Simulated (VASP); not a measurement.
# CaHBr (P4/nmm) in VASP: further runs

Aim: see how the results for CaHBr move with the level of theory and the settings. Levels: PBEsol, LDA. Tasks: evGW0 quasiparticle levels, G0W0 quasiparticle levels, band structure.

Everything below comes from runs of VASP 6.6.1. Logs are shortened: lines on timing, memory, paths and dates and some standing lists are left out, and cuts for length are marked.

## Step 1: The structure

Symmetry: P4/nmm, No. 129, tetragonal system. The conventional cell has a = 3.858 Å, b = 3.858 Å, c = 7.911 Å, α = 90.00°, β = 90.00°, γ = 90.00°. Br (site symmetry 4mm) has 4 Ca at 3.11 Å and 4 H at 3.25 Å as nearest neighbours. Ca (site symmetry 4mm) has 4 H at 2.22 Å as nearest neighbours. Around H (site symmetry -4m2) lie 4 Ca at 2.22 Å.

## Step 2: EvGW0 quasiparticle levels, PBEsol

The input, POSCAR:

```
CaHBr
1.0
    3.8580000000      0.0000000000      0.0000000000
    0.0000000000      3.8580000000      0.0000000000
    0.0000000000      0.0000000000      7.9110000000
Br Ca H
2 2 2
Direct
    0.5000000000      0.0000000000      0.3300000000
    0.0000000000      0.5000000000      0.6700000000
    0.5000000000      0.0000000000      0.8600000000
    0.0000000000      0.5000000000      0.1400000000
    0.5000000000      0.5000000000      0.0000000000
    0.0000000000      0.0000000000      0.0000000000
```

The input, INCAR.step1:

```
SYSTEM = CaHBr
  ALGO = Normal
  EDIFF = 1E-8
  ENCUT = 500
  GGA = PS
  ISMEAR = 0
  KPAR = 4
  LASPH = .True.
  LCHARG = .False.
  LREAL = .False.
  LWAVE = .True.
  NELM = 100
  PREC = Accurate
  SIGMA = 0.01
```

The input, INCAR.step2:

```
SYSTEM = CaHBr
  ALGO = Exact
  EDIFF = 1E-8
  ENCUT = 500
  GGA = PS
  ISMEAR = 0
  ISTART = 1
  KPAR = 4
  LASPH = .True.
  LCHARG = .False.
  LOPTICS = .True.
  LREAL = .False.
  LWAVE = .True.
  NBANDS = 369
  NELM = 1
  PREC = Accurate
  SIGMA = 0.01
```

The input, INCAR.step3:

```
SYSTEM = CaHBr
  ALGO = EVGW0
  EDIFF = 1E-8
  ENCUT = 500
  ENCUTGW = 120
  GGA = PS
  ISMEAR = 0
  ISTART = 1
  KPAR = 4
  LASPH = .True.
  LCHARG = .False.
  LREAL = .False.
  LWAVE = .False.
  NBANDS = 369
  NBANDSGW = 26
  NELMGW = 4
  NOMEGA = 50
  PREC = Accurate
  PRECFOCK = Fast
  SIGMA = 0.01
```

The input, KPOINTS:

```
k-points
0
Gamma
  4 4 2
  0 0 0
```

Potentials or basis: VASP PAW PBE potentials, release 64 (Br_GW, Ca_sv_GW, H_GW).

Started as:

```bash
$ cat potpaw_PBE.64/Br_GW/POTCAR potpaw_PBE.64/Ca_sv_GW/POTCAR potpaw_PBE.64/H_GW/POTCAR > POTCAR
$ cp INCAR.step1 INCAR
$ mpirun -np 4 vasp_std > vasp.out
$ cp INCAR.step2 INCAR
$ mpirun -np 4 vasp_std > vasp.out
$ cp INCAR.step3 INCAR
$ mpirun -np 4 vasp_std > vasp.out
```

OUTCAR:

```text
SYSTEM = CaHBr
   EDIFF = 1E-8
   ENCUT = 500
   ENCUTGW = 120
   GGA = PS
   ISMEAR = 0
   ISTART = 1
   LASPH = .True.
   LREAL = .False.
   NELMGW = 4
   PREC = Accurate
   PRECFOCK = Fast

 ion  position               nearest neighbor table
   1  0.500  0.000  0.330-   4 3.11   4 3.11   4 3.11   4 3.11
   2  0.000  0.500  0.670-   3 3.11   3 3.11   3 3.11   3 3.11
   3  0.500  0.000  0.860-   5 2.22   6 2.22   5 2.22   6 2.22   2 3.11   2 3.11   2 3.11   2 3.11
                             4 3.51   4 3.51   4 3.51   4 3.51
   4  0.000  0.500  0.140-   5 2.22   6 2.22   6 2.22   5 2.22   1 3.11   1 3.11   1 3.11   1 3.11
                             3 3.51   3 3.51   3 3.51   3 3.51
   5  0.500  0.500  0.000-   3 2.22   4 2.22   3 2.22   4 2.22
   6  0.000  0.000  0.000-   3 2.22   4 2.22   4 2.22   3 2.22

  LATTYP: Found a simple tetragonal cell.
 ALAT       =     3.8580000000
 C/A-ratio  =     2.0505443235

  Lattice vectors:

 A1 = (   3.8580000000,   0.0000000000,   0.0000000000)
 A2 = (   0.0000000000,   3.8580000000,   0.0000000000)
 A3 = (   0.0000000000,   0.0000000000,   7.9110000000)

Analysis of symmetry for initial positions (statically):
=====================================================================
 Subroutine PRICEL returns:
 Original cell was already a primitive cell.

 Routine SETGRP: Setting up the symmetry group for a
 simple tetragonal supercell.

 Subroutine GETGRP returns: Found 16 space group operations
 (whereof  8 operations were pure point group operations)
 out of a pool of 16 trial point group operations.

The static configuration has the point symmetry D_2d.
 The point group associated with its full space group is D_4h.

Analysis of symmetry for dynamics (positions and initial velocities):
=====================================================================
 Subroutine PRICEL returns:
 Original cell was already a primitive cell.

 Routine SETGRP: Setting up the symmetry group for a
 simple tetragonal supercell.

 Subroutine GETGRP returns: Found 16 space group operations
 (whereof  8 operations were pure point group operations)
 out of a pool of 16 trial point group operations.

The dynamic configuration has the point symmetry D_2d.
 The point group associated with its full space group is D_4h.

 Subroutine INISYM returns: Found 16 space group operations
 (whereof  8 operations are pure point group operations),
 and found     1 'primitive' translations

----------------------------------------------------------------------------------------

                                     Primitive cell

  volume of cell :     117.7486

  direct lattice vectors                    reciprocal lattice vectors
     3.858000000  0.000000000  0.000000000     0.259201659  0.000000000  0.000000000
     0.000000000  3.858000000  0.000000000     0.000000000  0.259201659  0.000000000
     0.000000000  0.000000000  7.911000000     0.000000000  0.000000000  0.126406270

  length of vectors
     3.858000000  3.858000000  7.911000000     0.259201659  0.259201659  0.126406270

  position of ions in fractional coordinates (direct lattice)
     0.500000000  0.000000000  0.330000000
     0.000000000  0.500000000  0.670000000
     0.500000000  0.000000000  0.860000000
     0.000000000  0.500000000  0.140000000
     0.500000000  0.500000000  0.000000000
     0.000000000  0.000000000  0.000000000

  ion indices of the primitive-cell ions
   primitive index   ion index
                 1           1
                 2           2
                 3           3
                 4           4
                 5           5
                 6           6

----------------------------------------------------------------------------------------

 KPOINTS: k-points

Automatic generation of k-mesh.
 Grid dimensions read from file:
 generate k-points for:    4    4    2

 Generating k-lattice:

  Cartesian coordinates                     Fractional coordinates (reciprocal lattice)
     0.064800415  0.000000000  0.000000000     0.250000000  0.000000000  0.000000000
     0.000000000  0.064800415  0.000000000     0.000000000  0.250000000  0.000000000
     0.000000000  0.000000000  0.063203135     0.000000000  0.000000000  0.500000000

  Length of vectors
     0.064800415  0.064800415  0.063203135

  Shift w.r.t. Gamma in fractional coordinates (k-lattice)
     0.000000000  0.000000000  0.000000000

 Subroutine IBZKPT returns following result:
 ===========================================

 Found     12 irreducible k-points:

 Following reciprocal coordinates:
            Coordinates               Weight
  0.000000  0.000000  0.000000      1.000000
  0.250000  0.000000  0.000000      4.000000
  0.500000  0.000000  0.000000      2.000000
  0.250000  0.250000  0.000000      4.000000
  0.500000  0.250000  0.000000      4.000000
  0.500000  0.500000  0.000000      1.000000
  0.000000  0.000000  0.500000      1.000000
  0.250000  0.000000  0.500000      4.000000
  0.500000  0.000000  0.500000      2.000000
  0.250000  0.250000  0.500000      4.000000
  0.500000  0.250000  0.500000      4.000000
  0.500000  0.500000  0.500000      1.000000
   k-points           NKPTS =     12   k-points in BZ     NKDIM =     32   number of bands    NBANDS=    369
   number of dos      NEDOS =    301   number of ions     NIONS =      6
   total plane-waves  NPLWV =  47040
   dimension x,y,z NGX =    28 NGY =   28 NGZ =   60
   dimension x,y,z NGXF=    56 NGYF=   56 NGZF=  120
   ions per type =               2   2   2
   NGX,Y,Z   is equivalent  to a cutoff of  12.07, 12.07, 12.61 a.u.
   NGXF,Y,Z  is equivalent  to a cutoff of  24.13, 24.13, 25.22 a.u.
 SYSTEM =  CaHBr
   PREC   = accura    normal or accurate (medium, high low for compatibility)
   ISTART =      1    job   : 0-new  1-cont  2-samecut
   ICHARG =      0    charge: 1-file 2-atom 10-const
   ISPIN  =      1    spin polarized calculation?
   LNONCOLLINEAR =      F non collinear calculations
   LSORBIT =      F    spin-orbit coupling
   LASPH  =      T    aspherical Exc in radial PAW
   ENCUT  =  500.0 eV  36.75 Ry    6.06 a.u.   7.03  7.03 14.42*2*pi/ulx,y,z
   NELM   =     60;   NELMIN=  2; NELMDL=  0     # of ELM steps
   EDIFF  = 0.1E-07   stopping-criterion for ELM
   LREAL  =      F    real-space projection
   EDIFFG = 0.1E-06   stopping-criterion for IOM
   NSW    =      0    number of steps for IOM
   IBRION =     -1    ionic relax: 0-MD 1-quasi-New 2-CG
   NFREE  =      0    steps in history (QN), initial steepest desc. (CG)
   ISIF   =      0    stress and relaxation
   ISYM   =      3    0-nonsym 1-usesym 2-fastsym
   POTIM  = 0.5000    time-step for ionic-motion
   TEBEG  =    0.0;   TEEND  =   0.0 temperature during run
   PSTRESS=    0.0 pullay stress
   NELECT =      36.0000    total number of electrons
   NUPDOWN=      -1.0000    fix difference up-down
   EMIN   =  10.00;   EMAX   =-10.00  energy-range for DOS
   EFERMI =   0.00;   METHOD = LEGACY
   ISMEAR =     0;   SIGMA  =   0.01  broadening in eV -4-tet -1-fermi 0-gaus
   EFERMI_NEDOS =   21; number of points for ismear=-14 and -15
   IALGO  =     38    algorithm
   IMIX   =      4    mixing-type and parameters
     AMIX     =   0.40;   BMIX     =  1.00
     AMIX_MAG =   1.60;   BMIX_MAG =  1.00
  volume/ion in A,a.u.               =      19.62       132.43
  Fermi-wavevector in a.u.,A,eV,Ry     =   1.102868  2.084119 16.549023  1.216319
  Thomas-Fermi vector in A             =   2.239318
   LORBIT       =      0    0 simple, 1 ext, 2 COOP (PROOUT), +10 PAW based schemes
   GGA     = PS    functional components
   LHFCALC =     T    Hartree Fock is set to
   PRECFOCK=fast      Normal, Fast or Accurate (Low or Medium for compatibility)
   ENCUT4O =  -1.0   cutoff for four orbital integrals eV
   NKREDX  =     1    reduce k-point grid by
   NKREDY  =     1    reduce k-point grid by
   NKREDZ  =     1    reduce k-point grid by
   AEXX    =    1.0000 exact exchange contribution
   HFSCREEN=    0.0000 screening length (either q_TF or 0.3 A-1)
   HFSCREENC=   0.0000 screening length for correlation (either q_TF or 0.3 A-1)
   ENCUTFOCK=  -1.0 apply spherical cutoff to Coloumb kernel
   IVDW    =     0    specifies the selected vdW correction
   LEPSILON=     F    determine dielectric tensor
   LRPA    =     F    only Hartree local field effects (RPA)
   LRPAFORCE           =     F    calculate RPA forces
   ENCUTGW             = 120.0    cutoff for response function in eV
   ENCUTGWSOFT         =  96.0    soft cutoff for Coulomb kernel in GW response function in eV
   ENCUTLF             =  -1.0    cutoff for local field effects
   NELMGW              =     4    number of iterations in solving QP/BSE equation
   NELMHF              =     1    number of iterations in the inner HF iteration
   NKREDLFX            =     1    NKREDLFY  =   1   NKREDLFZ  =   1
 non-spin polarized calculation
 Gauss-broadening in eV      SIGMA  =   0.01
  energy-cutoff  :      500.00
  volume of cell :      117.75
 maximum number of plane-waves:      3028
  NGX = 16; NGY = 16; NGZ = 32
   NGX = 15   NGY = 15   NGZ = 29
 maximum number of plane-waves:       360
 NGX is ok and might be reduce to    14

 QP shifts <psi_nk| G(iteration)W_0 |psi_nk>: iteration 1
 for sc-GW calculations column KS-energies equals QP-energies in previous step
 and V_xc(KS)=  KS-energies - (<T + V_ion + V_H > + <T+V_H+V_ion>^1  + <V_x>^1)

 k-point   1 :       0.0000    0.0000    0.0000
  band No.  KS-energies  QP-energies   sigma(KS)   V_xc(KS)     V^pw_x(r,r')   Z            occupation Imag(sigma)

      1     -36.8619     -38.3601     -23.0284     -20.5049     -34.3892       0.5937       2.0000       1.0139
      2     -36.8198     -38.3752     -23.0833     -20.5519     -34.4231       0.6144       2.0000       1.0285
      3     -18.0920     -20.1517     -22.5121     -19.5999     -27.6649       0.7073       2.0000       0.4249
      4     -17.9416     -19.9579     -22.6123     -19.7777     -27.7798       0.7113       2.0000       0.3736
      5     -17.9416     -19.9579     -22.6123     -19.7777     -27.7798       0.7113       2.0000       0.3736
      6     -17.9208     -19.9952     -22.6923     -19.8150     -27.8069       0.7209       2.0000       0.3714
[... 348 lines left out ...]
     25       9.0508      11.4092     -12.8028     -15.9753      -7.6609       0.7434       0.0000      -0.3049
     26       9.0508      11.4092     -12.8028     -15.9753      -7.6609       0.7434       0.0000      -0.3049

 QP shifts <psi_nk| G(iteration)W_0 |psi_nk>: iteration 2

 k-point   1 :       0.0000    0.0000    0.0000
  band No. old QP-enery  QP-energies   sigma(KS)   T+V_ion+V_H  V^pw_x(r,r')   Z            occupation Imag(sigma)

      1     -38.3601     -39.0613     -23.1585     -16.3570     -34.3892       0.6069       2.0000       0.9882
      2     -38.3752     -39.0217     -23.1828     -16.2679     -34.4231       0.6011       2.0000       1.0103
      3     -20.1517     -20.7188     -22.4533       1.5079     -27.6649       0.7144       2.0000       0.4241
      4     -19.9579     -20.5058     -22.5600       1.8361     -27.7798       0.7152       2.0000       0.3738
      5     -19.9579     -20.5058     -22.5600       1.8361     -27.7798       0.7152       2.0000       0.3738
      6     -19.9952     -20.5252     -22.6263       1.8942     -27.8069       0.7192       2.0000       0.3770
[... 348 lines left out ...]
     25      11.4092      11.6765     -13.2486      25.0261      -7.6609       0.7256       0.0000      -0.4163
     26      11.4092      11.6765     -13.2486      25.0261      -7.6609       0.7256       0.0000      -0.4163

 QP shifts <psi_nk| G(iteration)W_0 |psi_nk>: iteration 3

 k-point   1 :       0.0000    0.0000    0.0000
  band No. old QP-enery  QP-energies   sigma(KS)   T+V_ion+V_H  V^pw_x(r,r')   Z            occupation Imag(sigma)

      1     -39.0613     -39.2976     -23.0991     -16.3570     -34.3892       0.5985       2.0000       1.0004
      2     -39.0217     -39.2682     -23.1540     -16.2679     -34.4231       0.6159       2.0000       1.0147
      3     -20.7188     -20.8647     -22.4335       1.5079     -27.6649       0.7055       2.0000       0.4259
      4     -20.5058     -20.6496     -22.5441       1.8361     -27.7798       0.7113       2.0000       0.3754
      5     -20.5058     -20.6496     -22.5441       1.8361     -27.7798       0.7113       2.0000       0.3754
      6     -20.5252     -20.6678     -22.6173       1.8942     -27.8069       0.7207       2.0000       0.3781
[... 348 lines left out ...]
     25      11.6765      11.7102     -13.3029      25.0261      -7.6609       0.7217       0.0000      -0.4348
     26      11.6765      11.7102     -13.3029      25.0261      -7.6609       0.7217       0.0000      -0.4348

 QP shifts <psi_nk| G(iteration)W_0 |psi_nk>: iteration 4

 k-point   1 :       0.0000    0.0000    0.0000
  band No. old QP-enery  QP-energies   sigma(KS)   T+V_ion+V_H  V^pw_x(r,r')   Z            occupation Imag(sigma)

      1     -39.2976     -39.3773     -23.0734     -16.3570     -34.3892       0.5996       2.0000       1.0058
      2     -39.2682     -39.3445     -23.1237     -16.2679     -34.4231       0.6179       2.0000       1.0205
      3     -20.8647     -20.9062     -22.4314       1.5079     -27.6649       0.7054       2.0000       0.4258
      4     -20.6496     -20.6893     -22.5414       1.8361     -27.7798       0.7126       2.0000       0.3756
      5     -20.6496     -20.6893     -22.5414       1.8361     -27.7798       0.7126       2.0000       0.3756
      6     -20.6678     -20.7066     -22.6158       1.8942     -27.8069       0.7208       2.0000       0.3784
[... 348 lines left out ...]
     25      11.7102      11.7140     -13.3105      25.0261      -7.6609       0.7217       0.0000      -0.4375
     26      11.7102      11.7140     -13.3105      25.0261      -7.6609       0.7217       0.0000      -0.4375
```

Run time: 18 min. Hardware: 4 MPI ranks of Intel Xeon Platinum 8488C (Sapphire Rapids), shared host; peak memory 2.6 GiB.

Results:

```
Band gap on the k mesh, mean-field level : 3.57 eV, indirect (least direct gap 3.93 eV)
Quasiparticle gap                        : 6.24 eV
Least direct quasiparticle gap           : 6.66 eV
```

Quasiparticle gap after each update of the energies (eV): 5.79, 6.17, 6.23, 6.24

Caveat: bands, screening cutoff and mesh are small and nothing is extrapolated, so the quasiparticle values aren't converged.

[end of part 1 of 2]
